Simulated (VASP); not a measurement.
# WSe2: the relaxed cell at several levels, part 3 of 4

Aim: relax WSe2 at several levels and hold each cell against experiment. The start is a cell from a database of measured crystal structures.

VASP 6.6.1, plane waves and PAW; the level of theory is named at each step.

So far. Step 3 (Relaxation with PBEsol): It ends at 20.40 Å³/atom, +0.7 % from the start, with -0.05 GPa left. The conventional cell has a = 3.269 and c = 13.220 Å. Step 4 (Relaxation with PBE): It ends at 23.32 Å³/atom, +15.1 % from the start, with -0.03 GPa left. The conventional cell has a = 3.317 and c = 14.680 Å. That is far more than a functional's usual error.

The database entry behind the starting cell differs from later determinations by our own check (a about 0.2 % long), so it need not match the best structure at ambient conditions.

## (5) Relaxation with r2SCAN

This step: r2SCAN; plane waves and PAW (W, Se) (VASP 6.6.1).

r2SCAN adds the kinetic-energy density, costs more than a GGA and is run with LASPH.

The input, INCAR:

```
SYSTEM = WSe2
PREC = Accurate
ENCUT = 520
EDIFF = 1E-06
NELM = 100
ISMEAR = -1
SIGMA = 0.05
LREAL = .FALSE.
ALGO = Normal
METAGGA = R2SCAN
LASPH = .TRUE.
NBANDS = 24
LORBIT = 11
LWAVE = .FALSE.
LCHARG = .FALSE.
KPAR = 4
IBRION = 2
NSW = 60
ISIF = 3
EDIFFG = -0.01
```

The input, POSCAR:

```
WSe2
1.0
    3.2900000000      0.0000000000      0.0000000000
   -1.6450000000      2.8492235785      0.0000000000
    0.0000000000      0.0000000000     12.9700000000
W Se
2 4
Direct
    0.3333333333      0.6666666667      0.2500000000
    0.6666666667      0.3333333333      0.7500000000
    0.3333333333      0.6666666667      0.6210000000
    0.6666666667      0.3333333333      0.1210000000
    0.3333333333      0.6666666667      0.8790000000
    0.6666666667      0.3333333333      0.3790000000
```

The input, KPOINTS:

```
Automatic mesh
0
Gamma
8 8 2
0 0 0
```

PAW data sets: W and Se (PBE family, release 64).

Command:

```sh
mpirun -np 4 vasp_std
```

The log of the run:

```text
[banner, memory and clock lines left out]
running    4 mpi-ranks, on    1 nodes
[...]
[... a notice as in an earlier step ...]

 LDA part: xc-table for (None), standard interpolation
 POSCAR, INCAR and KPOINTS ok, starting setup
[...]
entering main loop
       N       E                     dE             d eps       ncg     rms          rms(c)
DAV:   1     0.751416252975E+02    0.75142E+02   -0.16190E+04   960   0.136E+03
DAV:   2    -0.152803581205E+03   -0.22795E+03   -0.21923E+03  1336   0.276E+02
DAV:   3    -0.168640500452E+03   -0.15837E+02   -0.15717E+02  1280   0.723E+01
DAV:   4    -0.168949208058E+03   -0.30871E+00   -0.30766E+00  1328   0.107E+01
[...]
DAV:  12    -0.163740964372E+03   -0.42726E-04   -0.24341E-04  1328   0.112E-01    0.468E-02
DAV:  13    -0.163740970749E+03   -0.63776E-05   -0.22523E-05  1288   0.313E-02    0.270E-02
DAV:  14    -0.163740970950E+03   -0.20096E-06   -0.29773E-06  1080   0.111E-02
   1 F= -.16374097E+03 E0= -.16374097E+03  d E =-.163741E+03
[... from here on, the cycles between the ionic steps are left out ...]
   2 F= -.16375417E+03 E0= -.16375417E+03  d E =-.131950E-01
   3 F= -.16375418E+03 E0= -.16375418E+03  d E =-.132061E-01
   4 F= -.16376261E+03 E0= -.16376261E+03  d E =-.843240E-02
   5 F= -.16376277E+03 E0= -.16376277E+03  d E =-.859098E-02
   6 F= -.16377221E+03 E0= -.16377221E+03  d E =-.943719E-02
   7 F= -.16378928E+03 E0= -.16378928E+03  d E =-.265092E-01
   8 F= -.16379110E+03 E0= -.16379110E+03  d E =-.283342E-01
   9 F= -.16379389E+03 E0= -.16379389E+03  d E =-.311215E-01
  10 F= -.16379407E+03 E0= -.16379407E+03  d E =-.312979E-01
  11 F= -.16379407E+03 E0= -.16379407E+03  d E =-.313037E-01
  12 F= -.16379406E+03 E0= -.16379406E+03  d E =-.312891E-01
  13 F= -.16379389E+03 E0= -.16379389E+03  d E =0.170534E-03
  14 F= -.16379408E+03 E0= -.16379408E+03  d E =-.200935E-04
[...]
reached required accuracy - stopping structural energy minimisation
```

Elapsed: 3.4 min, on 4 MPI ranks of Intel Xeon 6975P-C (Granite Rapids), shared host; peak memory 1.1 GiB.

From OUTCAR (step 5):

```text
  Total       -0.0468159     -0.0468159     -0.0381028     -0.0000000      0.0000000      0.0000000
  in kB       -0.5760862     -0.5760862     -0.4688677     -0.0000000      0.0000000      0.0000000
  external PRESSURE =      -0.5403467 kB  Pullay stress =       0.0000000 kB

 POSITION                                       TOTAL-FORCE (eV/Angst)
 -----------------------------------------------------------------------------------
     -0.00000      1.91114      3.43019         0.000000      0.000000      0.000000
      1.65510      0.95557     10.29056        -0.000000     -0.000000      0.000000
     -0.00000      1.91114      8.63079        -0.000000      0.000000     -0.004034
      1.65510      0.95557      1.77042         0.000000     -0.000000     -0.004034
     -0.00000      1.91114     11.95033        -0.000000      0.000000      0.004034
      1.65510      0.95557      5.08996         0.000000     -0.000000      0.004034
 -----------------------------------------------------------------------------------
    total drift:                               -0.000000      0.000000     -0.000000

  FREE ENERGIE OF THE ION-ELECTRON SYSTEM (eV)
  ---------------------------------------------------
  free  energy   TOTEN  =      -163.7940772364 eV

  energy  without entropy=     -163.7940771921  energy(sigma->0) =     -163.79407721

[... 2 parts as in an earlier step ...]

[... 2 further parts left out ...]
[key lines of the parts left out:]
E-fermi :   4.9760
```

The bonds form layers, held to each other by dispersion, which r2SCAN holds only at short range, so the spacing between them may come out too wide.

The steps of the relaxation:

```csv
step,energy less that of the first step (eV),largest force (eV/Å),pressure (GPa),volume (Å³)
1,0.0000,0.2203,1.08,121.58
2,-0.0132,0.2851,-0.76,123.99
3,-0.0132,0.2832,-0.71,123.92
4,-0.0216,0.0410,0.22,124.20
5,-0.0218,0.0031,0.41,124.24
6,-0.0312,0.0038,0.24,125.06
7,-0.0483,0.0033,0.03,127.50
8,-0.0501,0.0107,0.03,132.35
9,-0.0529,0.0172,0.03,130.58
10,-0.0531,0.0190,0.04,129.94
11,-0.0531,0.0187,0.05,130.06
12,-0.0531,0.0183,0.04,130.19
13,-0.0529,0.0400,-0.25,130.24
14,-0.0531,0.0040,-0.05,130.20
```

```
conventional cell, symmetrised  before   after  change
                         a (Å)   3.290   3.310  +0.6 %
                         b (Å)   3.290   3.310  +0.6 %
                         c (Å)  12.970  13.721  +5.8 %
              volume (Å³/atom)   20.26   21.70  +7.1 %
```

The atoms that moved most (Å, as changes of fractional coordinates times the final cell):

```
atom     dx     dy      dz  length
 Se4  0.000  0.000   0.110   0.110
 Se6  0.000  0.000  -0.110   0.110
 Se3  0.000  0.000   0.110   0.110
 Se5  0.000  0.000  -0.110   0.110
```

Final coordinates:

```
W Se
1.0
     3.31020    0.00000    0.00000
    -1.65510    2.86672    0.00000
     0.00000    0.00000   13.72075
W Se
2 4
Direct
  0.33333 0.66667 0.25000
  0.66667 0.33333 0.75000
  0.33333 0.66667 0.62903
  0.66667 0.33333 0.12903
  0.33333 0.66667 0.87097
  0.66667 0.33333 0.37097
```

It ends at 21.70 Å³/atom, +7.1 % from the start, with -0.05 GPa left. The conventional cell has a = 3.310 and c = 13.721 Å.

## (6) Relaxation with PBE + D3(BJ)

This step: PBE with D3(BJ); plane waves and PAW (W, Se) (VASP 6.6.1).

A dispersion term adds the long-range attraction that semilocal functionals lack. D3 with Becke-Johnson damping keeps a finite attraction at short range.

INCAR, as its differences from that of step 5:

```diff
@@ -9,5 +9,6 @@
 ALGO = Normal
-METAGGA = R2SCAN
+GGA = PE
+IVDW = 12
+NBANDS = 24
 LASPH = .TRUE.
-NBANDS = 24
 LORBIT = 11
```

POSCAR is that of step 5.

KPOINTS is that of step 5.

Command:

```sh
mpirun -np 4 vasp_std
```

The log of the run:

```text
[... set-up lines as in an earlier step ...]
 entering main loop
       N       E                     dE             d eps       ncg     rms          rms(c)
[... 14 cycles as in an earlier step ...]
   1 F= -.46037067E+02 E0= -.46037066E+02  d E =-.460371E+02
[... from here on, the cycles between the ionic steps are left out ...]
   2 F= -.46042193E+02 E0= -.46042193E+02  d E =-.512639E-02
   3 F= -.46042243E+02 E0= -.46042243E+02  d E =-.517630E-02
   4 F= -.46043408E+02 E0= -.46043408E+02  d E =-.116503E-02
   5 F= -.46043475E+02 E0= -.46043475E+02  d E =-.123206E-02
   6 F= -.46044791E+02 E0= -.46044790E+02  d E =-.131537E-02
   7 F= -.46047705E+02 E0= -.46047704E+02  d E =-.422954E-02
   8 F= -.46048136E+02 E0= -.46048135E+02  d E =-.466074E-02
   9 F= -.46048910E+02 E0= -.46048908E+02  d E =-.543428E-02
[...]
reached required accuracy - stopping structural energy minimisation
```

Wall time 47 s (4 MPI ranks); peak memory 1 GiB; 3.1 min of CPU time.

From OUTCAR (step 6):

```text
 Edisp (eV)   -2.87965

 Edisp (eV)   -2.86248

  Total       0.04244     0.04244     0.01125     0.00000    -0.00000     0.00000
  in kB       0.57286     0.57286     0.15181     0.00000    -0.00000     0.00000
  external pressure =        0.43 kB  Pullay stress =        0.00 kB

 POSITION                                       TOTAL-FORCE (eV/Angst)
 -----------------------------------------------------------------------------------
     -0.00000      1.89055      3.19544        -0.000000     -0.000000     -0.000000
      1.63726      0.94527      9.58633         0.000000     -0.000000     -0.000000
     -0.00000      1.89055      7.90296         0.000000     -0.000000     -0.004174
      1.63726      0.94527      1.51207        -0.000000     -0.000000     -0.004174
     -0.00000      1.89055     11.26969         0.000000      0.000000      0.004174
      1.63726      0.94527      4.87881        -0.000000      0.000000      0.004174
 -----------------------------------------------------------------------------------
    total drift:                               -0.000000      0.000000     -0.000000

  FREE ENERGIE OF THE ION-ELECTRON SYSTEM (eV)
  ---------------------------------------------------
  free  energy   TOTEN  =       -46.0489096893 eV

  energy  without entropy=      -46.0489071913  energy(sigma->0) =      -46.04890844

[... 2 parts as in an earlier step ...]

[... 2 further parts left out ...]
[key lines of the parts left out:]
E-fermi :   6.0112
```

It ends at 19.78 Å³/atom, -2.4 % from the start, with 0.04 GPa left. The conventional cell has a = 3.275 and c = 12.782 Å. Against plain PBE, the dispersion term moves a by -1.3 % and c by -12.9 %.

## (7) Relaxation with r2SCAN + rVV10

This step: r2SCAN with rVV10; plane waves and PAW (W, Se) (VASP 6.6.1).

LUSE_VDW switches on a nonlocal correlation term for dispersion.

INCAR, as its differences from that of step 6:

```diff
@@ -9,6 +9,9 @@
 ALGO = Normal
-GGA = PE
-IVDW = 12
+METAGGA = R2SCAN
+LUSE_VDW = .TRUE.
+IVDW_NL = 2
+BPARAM = 11.95
+CPARAM = 0.0093
+LASPH = .TRUE.
 NBANDS = 24
-LASPH = .TRUE.
 LORBIT = 11
```

POSCAR is that of step 6.

KPOINTS is that of step 6.

Command:

```sh
mpirun -np 4 vasp_std
```

The log of the run:

```text
[banner, memory and clock lines left out]
running    4 mpi-ranks, on    1 nodes
[...]
|                                                                             |
|               ----> ADVICE to this user running VASP <----                  |
|                                                                             |
|     You have switched on vdW-DFT.                                           |
|     This routine was written and supplied by Jiri Klimes. We recommend      |
|     that you carefully read and cite the following publications:            |
|       J. Klimes, D.R. Bowler, A. Michelides                                 |
|          J. Phys.: Cond Matt. 22 022201 (2010)                              |
|       J. Klimes, D.R. Bowler, A. Michelides                                 |
|          Phys. Rev. B. 83, 195131 (2011)                                    |
|     and references therein.                                                 |
|                                                                             |

[...]
DAV:  14    -0.163022107693E+03    0.21694E-07   -0.30233E-06  1096   0.112E-02
Total rVV10 correction in eV:      0.7168541    50.8315458
Total rVV10 correction in eV:      0.7168541    50.8315458
Total rVV10 correction in eV:      0.7168541    50.8315458
Total rVV10 correction in eV:      0.7168541    50.8315458
Total rVV10 correction in eV:      0.7168649    50.8315458
Total rVV10 correction in eV:      0.7168649    50.8315458
Total rVV10 correction in eV:      0.7168649    50.8315458
Total rVV10 correction in eV:      0.7168649    50.8315458
   1 F= -.16302211E+03 E0= -.16302211E+03  d E =-.163022E+03
[... from here on, the cycles between the ionic steps are left out ...]
   2 F= -.16302526E+03 E0= -.16302526E+03  d E =-.315323E-02
   3 F= -.16302527E+03 E0= -.16302527E+03  d E =-.315762E-02
   4 F= -.16302607E+03 E0= -.16302607E+03  d E =-.808518E-03
   5 F= -.16302637E+03 E0= -.16302637E+03  d E =-.110564E-02
   6 F= -.16302827E+03 E0= -.16302827E+03  d E =-.190292E-02
   7 F= -.16303081E+03 E0= -.16303081E+03  d E =-.443440E-02
   8 F= -.16303082E+03 E0= -.16303081E+03  d E =-.444405E-02
   9 F= -.16303071E+03 E0= -.16303071E+03  d E =0.104877E-03
  10 F= -.16303084E+03 E0= -.16303084E+03  d E =-.260368E-04
[...]
reached required accuracy - stopping structural energy minimisation
```

Run time: 8.9 min. Hardware: 4 MPI ranks; peak memory 1.9 GiB; 32 min of CPU time.

From OUTCAR (step 7):

```text
  Total        0.0237859      0.0237859     -0.0348264      0.0000000      0.0000000      0.0000000
  in kB        0.3073428      0.3073428     -0.4499993      0.0000000      0.0000000      0.0000000
  external PRESSURE =       0.0548954 kB  Pullay stress =       0.0000000 kB

 POSITION                                       TOTAL-FORCE (eV/Angst)
 -----------------------------------------------------------------------------------
     -0.00000      1.90407      3.29102        -0.000000      0.000000     -0.000000
      1.64897      0.95203      9.87307         0.000000     -0.000000     -0.000000
     -0.00000      1.90407      8.20788        -0.000000      0.000000      0.005686
      1.64897      0.95203      1.62584         0.000000     -0.000000      0.005686
     -0.00000      1.90407     11.53825        -0.000000     -0.000000     -0.005686
      1.64897      0.95203      4.95620         0.000000      0.000000     -0.005686
 -----------------------------------------------------------------------------------
    total drift:                               -0.000000      0.000000     -0.000000

  FREE ENERGIE OF THE ION-ELECTRON SYSTEM (eV)
  ---------------------------------------------------
  free  energy   TOTEN  =      -163.0308410402 eV

  energy  without entropy=     -163.0308407678  energy(sigma->0) =     -163.03084090

[... 2 parts as in an earlier step ...]

[... 2 further parts left out ...]
[key lines of the parts left out:]
E-fermi :   5.4540
```

It ends at 20.67 Å³/atom, +2.0 % from the start, with 0.01 GPa left. The conventional cell has a = 3.298 and c = 13.164 Å. Against plain r2SCAN, the dispersion term moves a by -0.4 % and c by -4.1 %.

## (8) Relaxation with optB86b-vdW

This step: optB86b-vdW; plane waves and PAW (W, Se) (VASP 6.6.1).

optB86b-vdW pairs nonlocal correlation with a less repulsive exchange of B86b form.

INCAR, as its differences from that of step 7:

```diff
@@ -9,7 +9,7 @@
 ALGO = Normal
-METAGGA = R2SCAN
+GGA = MK
+AGGAC = 0
 LUSE_VDW = .TRUE.
-IVDW_NL = 2
-BPARAM = 11.95
-CPARAM = 0.0093
+PARAM1 = 0.1234
+PARAM2 = 1
 LASPH = .TRUE.
```

POSCAR is that of step 7.

KPOINTS is that of step 7.

Command:

```sh
mpirun -np 4 vasp_std
```

The log of the run:

```text
[banner, memory and clock lines left out]
running    4 mpi-ranks, on    1 nodes
[...]
[... a notice as in an earlier step ...]

 [... a notice as in an earlier step ...]

 LDA part: xc-table for (Slater+PW92), standard interpolation
 POSCAR, INCAR and KPOINTS ok, starting setup
[...]
entering main loop
       N       E                     dE             d eps       ncg     rms          rms(c)
DAV:   1     0.201639282711E+03    0.20164E+03   -0.15645E+04   960   0.131E+03
DAV:   2    -0.193997154133E+02   -0.22104E+03   -0.21284E+03  1328   0.267E+02
DAV:   3    -0.347487388996E+02   -0.15349E+02   -0.15223E+02  1264   0.696E+01
DAV:   4    -0.350736109318E+02   -0.32487E+00   -0.32377E+00  1344   0.106E+01
[...]
DAV:  12    -0.330764686131E+02   -0.24036E-04   -0.28344E-04  1336   0.918E-02    0.344E-02
DAV:  13    -0.330764715612E+02   -0.29481E-05   -0.14555E-05  1240   0.227E-02    0.109E-02
DAV:  14    -0.330764713979E+02    0.16328E-06   -0.12064E-06   856   0.672E-03
   1 F= -.33076471E+02 E0= -.33076471E+02  d E =-.330765E+02
[... from here on, the cycles between the ionic steps are left out ...]
   2 F= -.33034851E+02 E0= -.33034850E+02  d E =0.416205E-01
   3 F= -.33087020E+02 E0= -.33087019E+02  d E =-.105488E-01
   4 F= -.33087021E+02 E0= -.33087020E+02  d E =-.105494E-01
   5 F= -.33087176E+02 E0= -.33087175E+02  d E =-.154811E-03
   6 F= -.33087287E+02 E0= -.33087286E+02  d E =-.265669E-03
   7 F= -.33087388E+02 E0= -.33087387E+02  d E =-.101525E-03
   8 F= -.33087582E+02 E0= -.33087582E+02  d E =-.295939E-03
   9 F= -.33087488E+02 E0= -.33087487E+02  d E =-.201005E-03
  10 F= -.33087623E+02 E0= -.33087622E+02  d E =-.336305E-03
  11 F= -.33087689E+02 E0= -.33087689E+02  d E =-.663308E-04
  12 F= -.33087719E+02 E0= -.33087719E+02  d E =-.962716E-04
[...]
reached required accuracy - stopping structural energy minimisation
```

Wall time 9.3 min (4 MPI ranks); peak memory 2.2 GiB.

OUTCAR, selected parts (step 8):

```text
  Total        0.0248752      0.0248752      0.0419444      0.0000000     -0.0000000      0.0000000
  in kB        0.3224955      0.3224955      0.5437907      0.0000000     -0.0000000      0.0000000
  external PRESSURE =       0.3962606 kB  Pullay stress =       0.0000000 kB

 POSITION                                       TOTAL-FORCE (eV/Angst)
 -----------------------------------------------------------------------------------
     -0.00000      1.90417      3.27967        -0.000000      0.000000     -0.000000
      1.64906      0.95208      9.83902         0.000000      0.000000     -0.000000
     -0.00000      1.90417      8.15328        -0.000000      0.000000     -0.003602
      1.64906      0.95208      1.59393         0.000000     -0.000000     -0.003602
     -0.00000      1.90417     11.52476        -0.000000      0.000000      0.003602
      1.64906      0.95208      4.96542         0.000000     -0.000000      0.003602
 -----------------------------------------------------------------------------------
    total drift:                               -0.000000      0.000000     -0.000000

  FREE ENERGIE OF THE ION-ELECTRON SYSTEM (eV)
  ---------------------------------------------------
  free  energy   TOTEN  =       -33.0877190855 eV

  energy  without entropy=      -33.0877179646  energy(sigma->0) =      -33.08771853

[... 2 parts as in an earlier step ...]

[... 2 further parts left out ...]
[key lines of the parts left out:]
E-fermi :   5.4864
```

It ends at 20.60 Å³/atom, +1.6 % from the start, with 0.04 GPa left. The conventional cell has a = 3.298 and c = 13.119 Å.

(Part 3 of 4 ends here.)

[Lines on the potential files, build, host, timing and source positions are cut from VASP's logs without a mark.]

[Logs are printed without paths, hosts, clocks, repeated set-up lines and the standing remarks that a program may print on its own settings, such as how far it seeks lower states.]

[Hosts, paths, dates, database ids (printed as entryN), source tags and the programs' standing remarks are cut or masked in the printed files.]

[A measured line is paired with the nearest computed mode of its activity, which favours agreement.]

[In band tables of VASP the shares of atoms and orbitals are scaled to a sum of 1 inside the atoms' spheres.]
